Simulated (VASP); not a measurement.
# TiSeS (P3m1) in VASP: settings compared

The runs below take TiSeS through single point, with PBEsol, r2SCAN, B3LYP.

Everything below comes from runs of VASP 6.6.1. Logs are shortened: lines on timing, memory, paths and dates and some standing lists are left out, and cuts for length are marked.

## Step 1: The cell of the first run

Symmetry: P3m1, No. 156, trigonal system. Conventional cell: a = 3.488 Å, b = 3.488 Å, c = 6.182 Å, α = 90.00°, β = 90.00°, γ = 120.00°. Ti (site symmetry 3m) has 3 S at 2.41 Å and 3 Se at 2.57 Å within 3.2 Å. Within 3.4 Å of Se (site symmetry 3m) lie 3 Ti at 2.57 Å. S (site symmetry 3m) has 3 Ti at 2.41 Å within 3.2 Å.

## Step 2: Single point, PBEsol

Input file INCAR:

```
SYSTEM = TiSeS
PREC     = Accurate       ! precision mode
ENCUT    = 500            ! plane-wave cutoff, eV
EDIFF    = 1E-6           ! SCF threshold, eV
ISMEAR   = -1             ! smearing method
SIGMA    = 0.1            ! smearing width, eV
LREAL    = .FALSE.        ! projectors in reciprocal space
LASPH    = .TRUE.         ! aspherical terms in the spheres
NELM     = 120            ! most SCF steps
ALGO     = Normal         ! electronic algorithm
ISIF     = 2              ! what is computed and relaxed
LWAVE    = .FALSE.        ! write WAVECAR
LCHARG   = .FALSE.        ! write CHGCAR
GGA      = PS             ! functional
NBANDS   = 19             ! bands
GGA_COMPAT= .FALSE.
```

Input file KPOINTS:

```
regular mesh
0
G
  3 3 1
  0 0 0
```

Input file POSCAR:

```
TiSeS
1.0
    3.4882700000      0.0000000000      0.0000000000
   -1.7441300000      3.0209300000      0.0000000000
    0.0000000000      0.0000000000      6.1818900000
Ti Se S
1 1 1
Direct
    0.3333333333      0.6666666667      0.9859800000
    0.6666666667      0.3333333333      0.2432100000
    0.0000000000      0.0000000000      0.7708100000
```

Potentials or basis: VASP PAW PBE potentials, release 64 (Ti_sv, Se, S).

Launch:

```console
$ cat potpaw_PBE.64/Ti_sv/POTCAR potpaw_PBE.64/Se/POTCAR potpaw_PBE.64/S/POTCAR > POTCAR
$ mpirun -np 1 vasp_std > vasp.out
```

OUTCAR:

```text
SYSTEM = TiSeS
   PREC = Accurate
   ENCUT = 500
   EDIFF = 1E-6
   ISMEAR = -1
   LREAL = .FALSE.
   LASPH = .TRUE.
   NELM = 120
   ISIF = 2
   GGA = PS

 ion  position               nearest neighbor table
   1  0.333  0.667  0.986-   3 2.41   3 2.41   3 2.41   2 2.57   2 2.57   2 2.57
   2  0.667  0.333  0.243-   1 2.57   1 2.57   1 2.57
   3  0.000  0.000  0.771-   1 2.41   1 2.41   1 2.41

  LATTYP: Found a hexagonal cell.
 ALAT       =     3.4882700000
 C/A-ratio  =     1.7721936662

  Lattice vectors:

 A1 = (   3.4882700000,   0.0000000000,   0.0000000000)
 A2 = (  -1.7441300000,   3.0209300000,   0.0000000000)
 A3 = (   0.0000000000,   0.0000000000,   6.1818900000)

Analysis of symmetry for initial positions (statically):
=====================================================================
 Subroutine PRICEL returns:
 Original cell was already a primitive cell.

 Routine SETGRP: Setting up the symmetry group for a
 hexagonal supercell.

 Subroutine GETGRP returns: Found  6 space group operations
 (whereof  6 operations were pure point group operations)
 out of a pool of 24 trial point group operations.

The static configuration has the point symmetry C_3v.

Analysis of symmetry for dynamics (positions and initial velocities):
=====================================================================
 Subroutine PRICEL returns:
 Original cell was already a primitive cell.

 Routine SETGRP: Setting up the symmetry group for a
 hexagonal supercell.

 Subroutine GETGRP returns: Found  6 space group operations
 (whereof  6 operations were pure point group operations)
 out of a pool of 24 trial point group operations.

The dynamic configuration has the point symmetry C_3v.

 Subroutine INISYM returns: Found  6 space group operations
 (whereof  6 operations are pure point group operations),
 and found     1 'primitive' translations

----------------------------------------------------------------------------------------

                                     Primitive cell

  volume of cell :      65.1436

  direct lattice vectors                    reciprocal lattice vectors
     3.488270000  0.000000000  0.000000000     0.286675057  0.165511471  0.000000000
    -1.744130000  3.020930000  0.000000000     0.000000000  0.331023890  0.000000000
     0.000000000  0.000000000  6.181890000     0.000000000  0.000000000  0.161762827

  length of vectors
     3.488270000  3.488267123  6.181890000     0.331023617  0.331023890  0.161762827

  position of ions in fractional coordinates (direct lattice)
     0.333333333  0.666666667  0.985980000
     0.666666667  0.333333333  0.243210000
     0.000000000  0.000000000  0.770810000

  ion indices of the primitive-cell ions
   primitive index   ion index
                 1           1
                 2           2
                 3           3

----------------------------------------------------------------------------------------

 KPOINTS: regular mesh

Automatic generation of k-mesh.
 Grid dimensions read from file:
 generate k-points for:    3    3    1

 Generating k-lattice:

  Cartesian coordinates                     Fractional coordinates (reciprocal lattice)
     0.095558352  0.055170490  0.000000000     0.333333333 -0.000000000  0.000000000
     0.000000000  0.110341297  0.000000000     0.000000000  0.333333333  0.000000000
     0.000000000  0.000000000  0.161762827     0.000000000  0.000000000  1.000000000

  Length of vectors
     0.110341206  0.110341297  0.161762827

  Shift w.r.t. Gamma in fractional coordinates (k-lattice)
     0.000000000  0.000000000  0.000000000

 Subroutine IBZKPT returns following result:
 ===========================================

 Found      3 irreducible k-points:

 Following reciprocal coordinates:
            Coordinates               Weight
  0.000000  0.000000  0.000000      1.000000
  0.333333 -0.000000  0.000000      6.000000
  0.333333  0.333333  0.000000      2.000000
   k-points           NKPTS =      3   k-points in BZ     NKDIM =      3   number of bands    NBANDS=     19
   number of dos      NEDOS =    301   number of ions     NIONS =      3
   total plane-waves  NPLWV =  37632
   dimension x,y,z NGX =    28 NGY =   28 NGZ =   48
   dimension x,y,z NGXF=    56 NGYF=   56 NGZF=   96
   ions per type =               1   1   1
   NGX,Y,Z   is equivalent  to a cutoff of  13.34, 13.34, 12.91 a.u.
   NGXF,Y,Z  is equivalent  to a cutoff of  26.69, 26.69, 25.82 a.u.
 SYSTEM =  TiSeS
   PREC   = accura    normal or accurate (medium, high low for compatibility)
   ISTART =      0    job   : 0-new  1-cont  2-samecut
   ICHARG =      2    charge: 1-file 2-atom 10-const
   ISPIN  =      1    spin polarized calculation?
   LNONCOLLINEAR =      F non collinear calculations
   LSORBIT =      F    spin-orbit coupling
   LASPH  =      T    aspherical Exc in radial PAW
   ENCUT  =  500.0 eV  36.75 Ry    6.06 a.u.   6.36  6.36 11.27*2*pi/ulx,y,z
   NELM   =    120;   NELMIN=  2; NELMDL= -5     # of ELM steps
   EDIFF  = 0.1E-05   stopping-criterion for ELM
   LREAL  =      F    real-space projection
   EDIFFG = 0.1E-04   stopping-criterion for IOM
   NSW    =      0    number of steps for IOM
   IBRION =     -1    ionic relax: 0-MD 1-quasi-New 2-CG
   NFREE  =      0    steps in history (QN), initial steepest desc. (CG)
   ISIF   =      2    stress and relaxation
   ISYM   =      2    0-nonsym 1-usesym 2-fastsym
   POTIM  = 0.5000    time-step for ionic-motion
   TEBEG  =    0.0;   TEEND  =   0.0 temperature during run
   PSTRESS=    0.0 pullay stress
   NELECT =      24.0000    total number of electrons
   NUPDOWN=      -1.0000    fix difference up-down
   EMIN   =  10.00;   EMAX   =-10.00  energy-range for DOS
   EFERMI =   0.00;   METHOD = LEGACY
   ISMEAR =    -1;   SIGMA  =   0.10  broadening in eV -4-tet -1-fermi 0-gaus
   EFERMI_NEDOS =   21; number of points for ismear=-14 and -15
   IALGO  =     38    algorithm
   IMIX   =      4    mixing-type and parameters
     AMIX     =   0.40;   BMIX     =  1.00
     AMIX_MAG =   1.60;   BMIX_MAG =  1.00
  volume/ion in A,a.u.               =      21.71       146.54
  Fermi-wavevector in a.u.,A,eV,Ry     =   1.173603  2.217788 18.739905  1.377344
  Thomas-Fermi vector in A             =   2.310013
   LORBIT       =      0    0 simple, 1 ext, 2 COOP (PROOUT), +10 PAW based schemes
   GGA     = PS    functional components
   LHFCALC =     F    Hartree Fock is set to
   AEXX    =    0.0000 exact exchange contribution
   IVDW    =     0    specifies the selected vdW correction
   LEPSILON=     F    determine dielectric tensor
   LRPA    =     F    only Hartree local field effects (RPA)
 non-spin polarized calculation
  energy-cutoff  :      500.00
  volume of cell :       65.14
 maximum number of plane-waves:      1662
 NGX is ok and might be reduce to    28
   NGX = 13   NGY = 13   NGZ = 23

 number of electron      24.0000000 magnetization

 Free energy of the ion-electron system (eV)
  ---------------------------------------------------
  ext. energy  EPLUGINS =         0.00000000
  ---------------------------------------------------
  free energy    TOTEN  =       -20.10809088 eV

  energy without entropy =      -20.00179279  energy(sigma->0) =      -20.05494183

 E-fermi :   4.5664     XC(G=0):  -9.8328

 val. band max:        3.9222354223   @ k =   0.0000   0.0000   0.0000
 cond. band min:       4.6765280410   @ k =   0.0000   0.0000   0.0000
 fundamental gap:      0.7542926186
 Fermi energy:         4.5663719668

 k-point     1 :       0.0000    0.0000    0.0000
  band No.  band energies     occupation
      1     -52.9023      2.00000
      2     -29.2931      2.00000
      3     -29.1910      2.00000
      4     -29.1910      2.00000
      5      -9.4142      2.00000
      6      -8.0459      2.00000
      7      -0.7356      2.00000
      8       1.6652      2.00000
      9       1.6652      2.00000
     10       3.9222      1.99682
     11       4.6765      0.49890
     12       4.6765      0.49889
     13       4.8719      0.09001
     14       4.8719      0.09000
     15       5.3211      0.00105
     16       7.9458      0.00000
     17       7.9458      0.00000
     18      10.0090      0.00000
     19      10.3460      0.00000

 k-point     2 :       0.3333   -0.0000    0.0000
  band No.  band energies     occupation
      1     -52.8954      2.00000
      2     -29.2780      2.00000
      3     -29.2702      2.00000
      4     -29.2093      2.00000
      5      -8.3938      2.00000
      6      -7.7805      2.00000
      7      -0.0008      2.00000
      8       0.6162      2.00000
      9       0.8179      2.00000
     10       1.7708      2.00000
     11       2.9336      2.00000
     12       3.1495      2.00000
     13       4.6842      0.47063
     14       5.8830      0.00000
     15       6.0737      0.00000
     16       7.7956      0.00000
     17       7.9253      0.00000
     18      11.0587      0.00000
     19      11.6645      0.00000

 k-point     3 :       0.3333    0.3333    0.0000
  band No.  band energies     occupation
      1     -52.8919      2.00000
      2     -29.2687      2.00000
      3     -29.2668      2.00000
      4     -29.2629      2.00000
      5      -7.6819      2.00000
      6      -7.6782      2.00000
      7       0.1450      2.00000
      8       0.1676      2.00000
      9       0.4040      2.00000
     10       1.7681      2.00000
     11       1.8210      2.00000
     12       1.9889      2.00000
     13       5.4638      0.00025
     14       5.9490      0.00000
     15       6.1605      0.00000
     16       7.1572      0.00000
     17       7.3846      0.00000
     18      10.5850      0.00000
     19      13.3943      0.00000

------------------------ aborting loop because EDIFF is reached ----------------------------------------

  FORCE on cell =-STRESS in cart. coord.  units (eV):
  Direction    XX          YY          ZZ          XY          YZ          ZX
  --------------------------------------------------------------------------------------
  -------------------------------------------------------------------------------------
  Total       -0.9124264     -0.9124261     -1.1897683     -0.0000015      0.0000000     -0.0000000
  in kB      -22.4406995    -22.4406931    -29.2617932     -0.0000371      0.0000000     -0.0000000
  external PRESSURE =     -24.7143953 kB  Pullay stress =       0.0000000 kB

 VOLUME and BASIS-vectors are now :
 -----------------------------------------------------------------------------
  energy-cutoff  :      500.00
  volume of cell :       65.14
      direct lattice vectors                 reciprocal lattice vectors
     3.488270000  0.000000000  0.000000000     0.286675057  0.165511471  0.000000000
    -1.744130000  3.020930000  0.000000000     0.000000000  0.331023890  0.000000000
     0.000000000  0.000000000  6.181890000     0.000000000  0.000000000  0.161762827

 POSITION                                       TOTAL-FORCE (eV/Angst)
 -----------------------------------------------------------------------------------
      0.00000      2.01395      6.09522         0.000000     -0.000000     -0.468709
      1.74414      1.00698      1.50350         0.000000     -0.000000      0.344791
      0.00000      0.00000      4.76506        -0.000000      0.000000      0.123918
 -----------------------------------------------------------------------------------
    total drift:                               -0.000004     -0.000000     -0.000248

  FREE ENERGIE OF THE ION-ELECTRON SYSTEM (eV)
  ---------------------------------------------------
  free  energy   TOTEN  =       -20.1080908757 eV

  energy  without entropy=      -20.0017927895  energy(sigma->0) =      -20.05494183
```

Run time: 16 s. Hardware: 1 thread of Intel Xeon 8259CL, shared host; peak memory 0.18 GiB.

Results:

```
Free energy   : -20.1081 eV
Pressure      : -2.5 GPa
Largest force : 0.469 eV/Å
```

Forces on the atoms (eV/Å):
```
Ti   0.000  0.000 -0.469
Se   0.000  0.000  0.345
S    0.000  0.000  0.124
```

Levels at points of the mesh, in eV from the Fermi level:
```tsv
k point	band 9	band 10	band 11	band 12	band 13	band 14	band 15	band 16
(0.00, 0.00, 0.00)	-2.90	-0.64	0.11	0.11	0.31	0.31	0.75	3.38
```

Caveat: the k points lie up to 1.02 Å⁻¹ apart; the PAW data sets were made with another functional, which shifts forces and pressure a little; this functional lacks dispersion, which binds the layers, so the pressure and a relaxed spacing across them are unreliable.

[end of part 1 of 2]
